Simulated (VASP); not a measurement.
LiMg3, 4 atoms in the cell. Symmetry: Fm-3m, No. 225, cubic system. Conventional cell: a = 7.026 Å, b = 7.026 Å, c = 7.026 Å, α = 90.00°, β = 90.00°, γ = 90.00°. Li (site symmetry m-3m) has 8 Mg at 3.04 Å as nearest neighbours. Mg (site symmetry m-3m) has 8 Mg at 3.04 Å as nearest neighbours. Mg (site symmetry -43m) is surrounded by 4 Li at 3.04 Å and 4 Mg at 3.04 Å. The cell comes from a database or a generator and needn't be the stable form of this composition.

| Item | Value |
| --- | --- |
| Program | VASP 6.6.1 |
| Task | single point |
| Functional | PBE |
| Potentials or basis | VASP PAW PBE potentials, release 64 (Li_sv, Mg) |
| Cutoff | 520 eV |
| k mesh | 12 × 12 × 12 |
| Occupations | gaussian, width 0.1 eV |
| Spin | no spin polarisation |
| Dipole correction | no |
| Further INCAR settings | ALGO = Fast; EDIFF = 1e-06; NBANDS = 12 |

Potentials or basis: VASP PAW PBE potentials, release 64 (Li_sv, Mg).

Launch:

```sh
$ cat potpaw_PBE.64/Li_sv/POTCAR potpaw_PBE.64/Mg/POTCAR > POTCAR
$ mpirun -np 1 vasp_std > vasp.out
```

Hardware: 1 thread of Intel(R) Xeon(R) 6975P-C (Granite Rapids), with other jobs on the host.

Q: Estimate the wall time of this run.

A: Wall time 86 s on 1 thread of Intel(R) Xeon(R) 6975P-C (Granite Rapids) (shared host), peak memory 0.28 GiB. Counts: scf iterations 16, k points 72.
